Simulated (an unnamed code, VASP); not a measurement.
# Al2O3 (Corundum) in two plane-wave programs, part 2 of 2

One calculation is typed for both programs; each brings its own data sets. How far apart do they land? The cell is taken from a series of runs on this material, whose earlier steps may have relaxed, scaled, displaced or heated it; both programs get it as it stands.

VASP 6.6.1 and the unnamed code.

So far. Step 5 (VASP: single point, PBE, pair 2): The run ends at a pressure of -2.24 GPa, with forces up to 0.031 eV/Å.

### 6. The unnamed code: single point, PBE, pair 2

Level of this step: the unnamed code beside VASP: Kohn-Sham DFT, plane waves, PBE (unnamed code).

The same cell, functional and mesh now go to the unnamed code.

The cell is taken from a series of runs on this material, whose earlier steps may have relaxed, scaled, displaced or heated it; both programs get it as it stands.

input.yaml

```yaml
crystal:
  lattice:
    - [2.4115726709, 1.3923221307, 4.3888714495]
    - [-2.4115726709, 1.3923221307, 4.3888714495]
    - [0.0, -2.7846442615, 4.3888714495]
  atoms:
    - { symbol: Al, position: [0.3520398352, 0.3520398352, 0.3520398352] }
    - { symbol: Al, position: [0.1479601648, 0.1479601648, 0.1479601648] }
    - { symbol: Al, position: [0.6479601648, 0.6479601648, 0.6479601648] }
    - { symbol: Al, position: [0.8520398352, 0.8520398352, 0.8520398352] }
    - { symbol: O, position: [0.5559083774, 0.9440916226, 0.25] }
    - { symbol: O, position: [0.25, 0.5559083774, 0.9440916226] }
    - { symbol: O, position: [0.9440916226, 0.25, 0.5559083774] }
    - { symbol: O, position: [0.4440916226, 0.0559083774, 0.75] }
    - { symbol: O, position: [0.75, 0.4440916226, 0.0559083774] }
    - { symbol: O, position: [0.0559083774, 0.75, 0.4440916226] }
kpoints:
  mp_grid: { grid: [3, 3, 3] }
hamiltonian:
  xc: pbe
  pseudopotentials: { kind: paw, source: dft, frozen_core: stored }
scf:
  occupations: { method: fixed }
  lower_state_search: "off"
  convergence: { dr2_threshold: 1.0e-09 }
output:
  embedding: [{ level: hf }]
basis:
  ecutwfc: 1000
```

Started as:

```sh
dft run input.yaml --threads 20 --pin off --max-ram 73728MiB --backend cpu --events-out ev --progress --plain --runs-dir out
```

Numbers of over 12 decimals in the logs are rounded to 6 here.

The log of the run:

```text
[...]
Crystal: 10 atoms, lattice volume = 88.419 Å³
Basis set: ecut = 1000 eV, 6383 PW (Γ)
Bands: 50, of which v1, the nominal top of the filled ones, is band 40 counted from 1 (39 counted from 0)
Symmetry: 12 space group operations
[...]
k-points: 6 of 27
[...]
k-point 2: bands = [... 36 lower, 7.8152, 8.1373, 8.4328, 8.4615, 16.8317, 18.4164, 18.7289, 19.2095, ... 6 higher]
  k-point 5: bands = [... 36 lower, 7.8299, 7.9603, 8.1764, 8.2084, 17.9138, 18.2623, 18.6198, 19.0881, ... 6 higher]
[...]
hf on the whole cell: 40 occupied orbitals
[...]
E of the run      =    -13143.929808 eV
  E with the levels =    -13051.960171 eV; the forces and the stress are the run's own
[key lines of the parts left out:]
SCF converged after 9 iterations
Free energy (F): -13143.929808 eV
Fermi energy:    8.765049 eV
```

Run time: 37 s. Hardware: 20 threads of Arm Neoverse V2, overloaded host; peak memory 1.3 GiB.

### 7. Differences

What differs besides the data sets and the points named for the pairs above, as far as they apply: the data sets hold 80 valence electrons in the unnamed code (on PAW files that the input asks for by source) and 48 in VASP. Total energies have different zeros and are not compared.

Compared:

| quantity | unnamed code | VASP | difference |
| --- | --- | --- | --- |
| gap on the k mesh (eV) | 5.753 | 5.742 | +0.011 |

A gap on the mesh is an upper bound, since the band edges may lie between its points.

### 8. The unnamed code: single point, LDA

A single point takes one fixed geometry, so differences don't come from the geometry; what else differs is listed under the comparison. The cell compared in this pair holds 78.22 Å³, against 88.42 Å³ for the pair before.

The cell is taken from a series of runs on this material, whose earlier steps may have relaxed, scaled, displaced or heated it; both programs get it as it stands.

input.yaml

```yaml
crystal:
  lattice:
    - [2.3150045536, 1.3365685022, 4.2131251167]
    - [-2.3150045536, 1.3365685022, 4.2131251167]
    - [0.0, -2.6731370044, 4.2131251167]
  atoms:
    - { symbol: Al, position: [0.3516197857, 0.3516197857, 0.3516197857] }
    - { symbol: Al, position: [0.1483802143, 0.1483802143, 0.1483802143] }
    - { symbol: Al, position: [0.6483802143, 0.6483802143, 0.6483802143] }
    - { symbol: Al, position: [0.8516197857, 0.8516197857, 0.8516197857] }
    - { symbol: O, position: [0.5573070338, 0.9426929662, 0.25] }
    - { symbol: O, position: [0.25, 0.5573070338, 0.9426929662] }
    - { symbol: O, position: [0.9426929662, 0.25, 0.5573070338] }
    - { symbol: O, position: [0.4426929662, 0.0573070338, 0.75] }
    - { symbol: O, position: [0.75, 0.4426929662, 0.0573070338] }
    - { symbol: O, position: [0.0573070338, 0.75, 0.4426929662] }
kpoints:
  mp_grid: { grid: [6, 6, 6] }
hamiltonian:
  xc: lda
scf:
  occupations: { method: fixed }
  n_extra_bands: 7
  lower_state_search: "off"
  convergence: { dr2_threshold: 1.0e-09 }
output:
  eigenvalues: true
basis:
  ecutwfc: 650
```

The log of the run:

```text
[...]
Crystal: 10 atoms, lattice volume = 78.217 Å³
Basis set: ecut = 650 eV, 2957 PW (Γ)
Bands: 31, of which v1, the nominal top of the filled ones, is band 24 counted from 1 (23 counted from 0)
Symmetry: 12 space group operations
[...]
k-points: 32 of 216
[...]
--- Band table (eV; the first three rows and the last of 32) ---
  k-point 0: bands = [... 20 lower, 7.9270, 8.4629, 8.4629, 8.5297, 15.7725, 18.1473, 20.1449, 20.6017, ... 3 higher]
  k-point 1: bands = [... 20 lower, 7.7213, 8.1258, 8.4103, 8.4584, 16.3734, 18.6800, 19.5944, 20.2145, ... 3 higher]
  k-point 2: bands = [... 20 lower, 7.5556, 7.8825, 8.2316, 8.2922, 17.6280, 18.9898, 19.1793, 19.8429, ... 3 higher]
  k-point 31: bands = [... 20 lower, 8.0699, 8.0699, 8.0699, 8.0699, 17.9664, 17.9664, 20.0907, 20.0907, ... 3 higher]
[key lines of the parts left out:]
SCF converged after 7 iterations
Free energy (F): -5399.637729 eV
Fermi energy:    8.529655 eV
```

Wall time 1.4 s (20 threads of Arm Neoverse V2, shared host); peak memory 0.9 GiB.

### 9. VASP: single point, LDA

The same cell, functional (in two slightly different forms) and mesh now go to VASP, with its own data sets.

INCAR

```
SYSTEM = Al2O3
PREC = Accurate
ENCUT = 520
EDIFF = 1E-06
NELM = 120
ISMEAR = 0
SIGMA = 0.01
LREAL = .FALSE.
ALGO = Normal
GGA = PW92
NBANDS = 34
LORBIT = 11
LWAVE = .FALSE.
LCHARG = .FALSE.
ISIF = 2
LASPH = .TRUE.
GGA_COMPAT = .FALSE.
EFERMI = MIDGAP
KPAR = 2
```

POSCAR

```
Al2O3
1.0
    2.3150045536      1.3365685022      4.2131251167
   -2.3150045536      1.3365685022      4.2131251167
    0.0000000000     -2.6731370044      4.2131251167
Al O
4 6
Direct
    0.3516197857      0.3516197857      0.3516197857
    0.1483802143      0.1483802143      0.1483802143
    0.6483802143      0.6483802143      0.6483802143
    0.8516197857      0.8516197857      0.8516197857
    0.5573070338      0.9426929662      0.2500000000
    0.2500000000      0.5573070338      0.9426929662
    0.9426929662      0.2500000000      0.5573070338
    0.4426929662      0.0573070338      0.7500000000
    0.7500000000      0.4426929662      0.0573070338
    0.0573070338      0.7500000000      0.4426929662
```

KPOINTS

```
Automatic mesh
0
Gamma
6 6 6
0 0 0
```

PAW data sets: Al and O (LDA family, release 64).

Started as:

```sh
mpirun -np 2 vasp_std
```

The log of the run:

```text
[banner, memory and clock lines left out]
running    2 mpi-ranks, on    1 nodes
[...]
|                                                                             |
|               ----> ADVICE to this user running VASP <----                  |
|                                                                             |
|     You enforced a specific xc type in the INCAR file but a different       |
|     [... a line on the potential file left out ...]
|     I HOPE YOU KNOW WHAT YOU ARE DOING!                                     |
|                                                                             |

 LDA part: xc-table for (Slater(with rela. corr.)+PW92), standard interpolation
 POSCAR, INCAR and KPOINTS ok, starting setup
[...]
entering main loop
       N       E                     dE             d eps       ncg     rms          rms(c)
DAV:   1     0.218765009176E+03    0.21877E+03   -0.25824E+04  2176   0.136E+03
DAV:   2    -0.800525543790E+02   -0.29882E+03   -0.28904E+03  2770   0.297E+02
DAV:   3    -0.916258752601E+02   -0.11573E+02   -0.11539E+02  2816   0.593E+01
DAV:   4    -0.917049923053E+02   -0.79117E-01   -0.79080E-01  2704   0.569E+00
[...]
DAV:  10    -0.828647422109E+02   -0.75619E-05   -0.53036E-04  2588   0.138E-01    0.633E-02
DAV:  11    -0.828647351058E+02    0.71051E-05   -0.82747E-05  2684   0.554E-02    0.266E-02
DAV:  12    -0.828647350198E+02    0.85953E-07   -0.17249E-06  1880   0.989E-03
   1 F= -.82864735E+02 E0= -.82864735E+02  d E =0.000000E+00
```

OUTCAR, selected parts (step 9):

```text
  Total        9.5078771      9.5078771      8.8022977      0.0000000      0.0000000      0.0000000
  in kB      194.7580695    194.7580695    180.3050770      0.0000000      0.0000000      0.0000000
  external PRESSURE =     189.9404053 kB  Pullay stress =       0.0000000 kB

 POSITION                                       TOTAL-FORCE (eV/Angst)
 -----------------------------------------------------------------------------------
      0.00000      0.00000      4.44425         0.000000      0.000000     -0.001037
      0.00000      0.00000      1.87543         0.000000      0.000000      0.001037
      0.00000      0.00000      8.19512         0.000000      0.000000      0.001037
      0.00000      0.00000     10.76394         0.000000      0.000000     -0.001037
     -0.89217      1.33657      7.37297        -0.087959      0.000000     -0.000000
     -0.71142     -1.44093      7.37297         0.043979     -0.076175      0.000000
      1.60359      0.10436      7.37297         0.043979      0.076175      0.000000
      0.89217     -1.33657      5.26641         0.087959      0.000000     -0.000000
      0.71142      1.44093      5.26641        -0.043979      0.076175      0.000000
     -1.60359     -0.10436      5.26641        -0.043979     -0.076175      0.000000
 -----------------------------------------------------------------------------------
    total drift:                                0.000000      0.000000      0.000000

  FREE ENERGIE OF THE ION-ELECTRON SYSTEM (eV)
  ---------------------------------------------------
  free  energy   TOTEN  =       -82.8647350198 eV

  energy  without entropy=      -82.8647350198  energy(sigma->0) =      -82.86473502

[... 3 further parts left out ...]
[key lines of the parts left out:]
E-fermi :  10.4519
```

The run ends at a pressure of 18.99 GPa, with forces up to 0.088 eV/Å.

### 10. Differences

What differs besides the data sets and the points named for the pairs above, as far as they apply: the cutoff is 650 eV in the unnamed code and 520 eV in VASP; VASP's log shows a relativistic correction to its local exchange, the unnamed code's none. Total energies have different zeros and are not compared.

Both answers:

| quantity | unnamed code | VASP | difference |
| --- | --- | --- | --- |
| gap on the k mesh (eV) | 7.243 | 7.259 | -0.016 |

A gap on the mesh is an upper bound, since the band edges may lie between its points.

### 11. Outcome

| Item | Value |
| --- | --- |
| difference in gap on the k mesh (single point, PBE, pair 1) | 0.0093 eV |
| difference in gap on the k mesh (single point, PBE, pair 2) | 0.011 eV |
| difference in gap on the k mesh (single point, LDA) | -0.016 eV |

The difference in gap on the k mesh is -0.016 eV (single point, LDA), within the 0.08 eV picked in this series as the mark of a large difference. The data sets hold unlike numbers of valence electrons (80 in the unnamed code and 48 in VASP), so part of the differences may come from the potentials. 5 further pairs of this series are not shown here. How closely two codes agree says nothing of how well the functional describes the real material.

[Lines on the potential files, build, host, timing and source positions are cut from VASP's logs without a mark.]

[Logs are printed without paths, hosts, clocks, repeated set-up lines and the standing remarks that a program may print on its own settings, such as how far it seeks lower states.]

[Hosts, paths, dates, database ids (printed as entryN), source tags and the programs' standing remarks are cut or masked in the printed files.]

[VASP runs that did not converge can be left out without a line of their own.]
